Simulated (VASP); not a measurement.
# Si16CO in VASP: a series of runs

Runs on Si16CO. Level: PBE. Tasks: single point.

Program: VASP 6.6.1. These are calculated values, not measurements. Logs are shortened: lines on timing, memory, paths and dates and some standing lists are left out, and cuts for length are marked.

### 1 The cell of the first run

The cell holds a slab with vacuum, 18 atoms: a = 7.702 Å, b = 6.365 Å, c = 22.253 Å, α = 90.00°, β = 90.00°, γ = 90.00°.

### 2 Single point, PBE

File INCAR:

```
ALGO = Normal
DIPOL = 0.5 0.5 0.296
EDIFF = 1E-6
ENCUT = 520
GGA = PE
GGA_COMPAT = False
IDIPOL = 3
ISIF = 2
ISMEAR = 0
LASPH = True
LCHARG = False
LDIPOL = True
LREAL = False
LWAVE = False
NBANDS = 52
NELM = 120
NELMDL = -8
PREC = Accurate
SIGMA = 0.05
```

File KPOINTS:

```
k-points
0
Gamma
  4 4 1
```

File POSCAR:

```
Si16CO
1.0
    7.7021643583      0.0000000000      0.0000000000
    0.0000000000      6.3646812258      0.0000000000
    0.0000000000      0.0000000000     22.2525434812
Si C O
16 1 1
Direct
    0.0000000000      0.9370679252      0.1797547325
    0.5000000000      0.9370679252      0.1797547325
    0.0000000000      0.5629320748      0.1797547325
    0.5000000000      0.5629320748      0.1797547325
    0.2500000000      0.4370679252      0.2297135908
    0.7500000000      0.4370679252      0.2297135908
    0.2500000000      0.0629320748      0.2297135908
    0.7500000000      0.0629320748      0.2297135908
    0.2500000000      0.9333044677      0.3302593496
    0.7500000000      0.9333044677      0.3302593496
    0.2500000000      0.5666955323      0.3302593496
    0.7500000000      0.5666955323      0.3302593496
    0.0000000000      0.4259907530      0.3708584364
    0.5000000000      0.4259907530      0.3708584364
    0.0000000000      0.0740092470      0.3708584364
    0.5000000000      0.0740092470      0.3708584364
    0.1666666667      0.3086635843      0.4243354693
    0.2199142882      0.1970551628      0.4611961485
```

Potentials or basis: VASP PAW PBE potentials, release 64 (Si, C, O).

Started as:

```bash
$ cat potpaw_PBE.64/Si/POTCAR potpaw_PBE.64/C/POTCAR potpaw_PBE.64/O/POTCAR > POTCAR
$ mpirun -np 1 vasp_std > vasp.out
```

OUTCAR:

```text
EDIFF = 1E-6
   ENCUT = 520
   GGA = PE
   ISIF = 2
   ISMEAR = 0
   LASPH = True
   LREAL = False
   NELM = 120
   NELMDL = -8
   PREC = Accurate

 ion  position               nearest neighbor table
   1  0.000  0.937  0.180-   7 2.36   8 2.36   3 2.38
   2  0.500  0.937  0.180-   7 2.36   8 2.36   4 2.38
   3  0.000  0.563  0.180-   5 2.36   6 2.36   1 2.38
   4  0.500  0.563  0.180-   5 2.36   6 2.36   2 2.38
   5  0.250  0.437  0.230-   3 2.36   4 2.36   7 2.38  11 2.38
   6  0.750  0.437  0.230-   3 2.36   4 2.36   8 2.38  12 2.38
   7  0.250  0.063  0.230-   1 2.36   2 2.36   5 2.38   9 2.38
   8  0.750  0.063  0.230-   1 2.36   2 2.36   6 2.38  10 2.38
   9  0.250  0.933  0.330-  15 2.31  16 2.31  11 2.33   7 2.38
  10  0.750  0.933  0.330-  15 2.31  16 2.31  12 2.33   8 2.38
  11  0.250  0.567  0.330-  13 2.31  14 2.31   9 2.33   5 2.38
  12  0.750  0.567  0.330-  13 2.31  14 2.31  10 2.33   6 2.38
  13  0.000  0.426  0.371-  17 1.90  15 2.24  11 2.31  12 2.31
  14  0.500  0.426  0.371-  16 2.24  12 2.31  11 2.31
  15  0.000  0.074  0.371-  13 2.24  17 2.30   9 2.31  10 2.31
  16  0.500  0.074  0.371-  14 2.24  10 2.31   9 2.31
  17  0.167  0.309  0.424-  18 1.16  13 1.90  15 2.30
  18  0.220  0.197  0.461-  17 1.16

  LATTYP: Found a simple orthorhombic cell.
 ALAT       =     6.3646812258
 B/A-ratio  =     1.2101414172
 C/A-ratio  =     3.4962542022

  Lattice vectors:

 A1 = (   0.0000000000,  -6.3646812258,   0.0000000000)
 A2 = (   7.7021643583,   0.0000000000,   0.0000000000)
 A3 = (   0.0000000000,   0.0000000000,  22.2525434812)

Analysis of symmetry for initial positions (statically):
=====================================================================
 Subroutine PRICEL returns:
 Original cell was already a primitive cell.

 Routine SETGRP: Setting up the symmetry group for a
 simple orthorhombic supercell.

 Subroutine GETGRP returns: Found  1 space group operations
 (whereof  1 operations were pure point group operations)
 out of a pool of  8 trial point group operations.

The static configuration has the point symmetry C_1 .

Analysis of symmetry for dynamics (positions and initial velocities):
=====================================================================
 Subroutine PRICEL returns:
 Original cell was already a primitive cell.

 Routine SETGRP: Setting up the symmetry group for a
 simple orthorhombic supercell.

 Subroutine GETGRP returns: Found  1 space group operations
 (whereof  1 operations were pure point group operations)
[... 133 lines left out ...]
   EFERMI =   0.00;   METHOD = LEGACY
   ISMEAR =     0;   SIGMA  =   0.05  broadening in eV -4-tet -1-fermi 0-gaus
   EFERMI_NEDOS =   21; number of points for ismear=-14 and -15
   IALGO  =     38    algorithm
   IMIX   =      4    mixing-type and parameters
     AMIX     =   0.40;   BMIX     =  1.00
     AMIX_MAG =   1.60;   BMIX_MAG =  1.00
  volume/ion in A,a.u.               =      60.60       408.97
  Fermi-wavevector in a.u.,A,eV,Ry     =   0.667671  1.261715  6.065263  0.445784
  Thomas-Fermi vector in A             =   1.742349
   LORBIT       =      0    0 simple, 1 ext, 2 COOP (PROOUT), +10 PAW based schemes
   GGA     = PE    functional components
   LHFCALC =     F    Hartree Fock is set to
   AEXX    =    0.0000 exact exchange contribution
   IVDW    =     0    specifies the selected vdW correction
   LEPSILON=     F    determine dielectric tensor
   LRPA    =     F    only Hartree local field effects (RPA)
 non-spin polarized calculation
 Gauss-broadening in eV      SIGMA  =   0.05
  energy-cutoff  :      520.00
  volume of cell :     1090.86
 maximum number of plane-waves:     29424
 NGX is ok and might be reduce to    60
   NGX = 29   NGY = 23   NGZ = 83

 dipolmoment           0.000000      0.000000      0.149573 electrons x Angstroem

 number of electron      73.9999995 magnetization

 dipolmoment           0.000000      0.000000     -0.037396 electrons x Angstroem

 Free energy of the ion-electron system (eV)
  ---------------------------------------------------
  ext. energy  EPLUGINS =         0.00000000
  ---------------------------------------------------
  free energy    TOTEN  =       -92.45254832 eV

  energy without entropy =      -92.44654187  energy(sigma->0) =      -92.44954509

 E-fermi :  -1.4194     XC(G=0):  -3.6098

 val. band max:       -1.4578477648   @ k =   0.5000   0.0000   0.0000
 cond. band min:      -1.3771968184   @ k =   0.5000   0.5000   0.0000
 fundamental gap:      0.0806509464
 Fermi energy:        -1.4194396296

 k-point     1 :       0.0000    0.0000    0.0000
  band No.  band energies     occupation
      1     -25.6963      2.00000
      2     -13.8037      2.00000
      3     -12.5090      2.00000
      4     -11.5225      2.00000
      5     -11.3505      2.00000
      6     -10.8510      2.00000
[... 509 lines left out ...]
     48       1.7818      0.00000
     49       1.8594      0.00000
 [bands above 49 left out]

------------------------ aborting loop because EDIFF is reached ----------------------------------------

 vacuum level on the upper side and lower side of the slab       (xc-potential included)        -0.145         0.009

  FORCE on cell =-STRESS in cart. coord.  units (eV):
  Direction    XX          YY          ZZ          XY          YZ          ZX
  --------------------------------------------------------------------------------------
  -------------------------------------------------------------------------------------
  Total        5.8839804      2.1648558      2.5607696      0.0770409     -0.8808279      1.0974430
  in kB        8.6419690      3.1795852      3.7610750      0.1131521     -1.2936970      1.6118457
  external PRESSURE =       5.1942097 kB  Pullay stress =       0.0000000 kB

 VOLUME and BASIS-vectors are now :
 -----------------------------------------------------------------------------
  energy-cutoff  :      520.00
  volume of cell :     1090.86
      direct lattice vectors                 reciprocal lattice vectors
     7.702164358  0.000000000  0.000000000     0.129833636  0.000000000  0.000000000
     0.000000000  6.364681226  0.000000000     0.000000000  0.157117060  0.000000000
     0.000000000  0.000000000 22.252543481     0.000000000  0.000000000  0.044938683

 POSITION                                       TOTAL-FORCE (eV/Angst)
 -----------------------------------------------------------------------------------
      0.00000      5.96414      4.00000        -0.036860     -0.793701      0.606123
      3.85108      5.96414      4.00000        -0.039501     -0.527710      0.536865
      0.00000      3.58288      4.00000         0.073636      0.807305      0.678392
      3.85108      3.58288      4.00000         0.109549      0.528980      0.590533
      1.92554      2.78180      5.11171         0.158673      0.118293     -0.532263
      5.77662      2.78180      5.11171        -0.035673      0.005192     -0.550065
[... 10 lines left out ...]
      1.28369      1.96455      9.44254        -1.041898      1.259282     -0.404765
      1.69382      1.25419     10.26279         1.200101     -0.886745      2.424652
 -----------------------------------------------------------------------------------
    total drift:                               -0.000082     -0.000181      0.000073

  FREE ENERGIE OF THE ION-ELECTRON SYSTEM (eV)
  ---------------------------------------------------
  free  energy   TOTEN  =       -92.4525483159 eV

  energy  without entropy=      -92.4465418723  energy(sigma->0) =      -92.44954509

 vacuum level on the upper side and lower side of the slab         3.159         3.312
```

OSZICAR:

```text
N       E                     dE             d eps       ncg     rms          rms(c)
DAV:   1     0.440883253017E+03    0.44088E+03   -0.23223E+04  1048   0.102E+03
DAV:   2    -0.298746025765E+02   -0.47076E+03   -0.45537E+03  1484   0.194E+02
DAV:   3    -0.921120490839E+02   -0.62237E+02   -0.60975E+02  1252   0.707E+01
[... 24 lines left out ...]
DAV:  28    -0.924525412003E+02   -0.24213E-05   -0.65317E-08   728   0.603E-04    0.370E-04
DAV:  29    -0.924525455993E+02   -0.43990E-05   -0.11677E-07   824   0.587E-04    0.253E-04
DAV:  30    -0.924525468569E+02   -0.12577E-05   -0.28081E-08   728   0.335E-04    0.131E-04
DAV:  31    -0.924525479946E+02   -0.11377E-05   -0.22180E-08   720   0.249E-04    0.879E-05
DAV:  32    -0.924525483159E+02   -0.32128E-06   -0.54766E-09   648   0.170E-04
   1 F= -.92452548E+02 E0= -.92449545E+02  d E =-.600644E-02
```

Run time: 30 min. Hardware: 1 thread of Oxide Virtual Turin-like, shared host; peak memory 1.2 GiB.

What came out:

* Free energy: -92.4525 eV
* Largest force: 2.847 eV/Å
* Band gap on the k mesh: zero (bands 37 and 38 overlap by 0.24 eV)

Forces in eV/Å, atoms in the order of the input:
```
Si  -0.037 -0.794  0.606
Si  -0.040 -0.528  0.537
Si   0.074  0.807  0.678
Si   0.110  0.529  0.591
Si   0.159  0.118 -0.532
Si  -0.036  0.005 -0.550
Si   0.004  0.001 -0.593
Si  -0.006 -0.053 -0.597
Si  -0.027 -0.125 -0.190
Si  -0.053  0.072 -0.238
Si   0.079  0.205 -0.769
Si  -0.840  0.198 -0.312
Si   0.826  0.475  0.277
Si   0.017  0.072 -0.049
Si  -0.561 -1.286 -0.765
Si   0.175 -0.068 -0.115
C   -1.042  1.259 -0.405
O    1.200 -0.887  2.425
```

Levels at points of the mesh, in eV from the Fermi level:
```csv
k point,band 34,band 35,band 36,band 37,band 38,band 39,band 40,band 41
"(0.00, 0.00, 0.00)",-0.80,-0.47,-0.24,-0.19,0.05,0.28,0.77,1.24
"(0.50, 0.00, 0.00)",-1.15,-0.57,-0.16,-0.04,0.44,0.70,0.89,1.28
"(0.00, 0.50, 0.00)",-1.09,-0.98,-0.71,-0.43,0.06,0.29,0.69,0.79
"(0.50, 0.50, 0.00)",-0.71,-0.56,-0.48,-0.25,0.04,0.23,0.47,0.76
```

(Part 1 of 2 ends here.)

The gap in the log of VASP goes by the Fermi energy; the results here count the filled bands.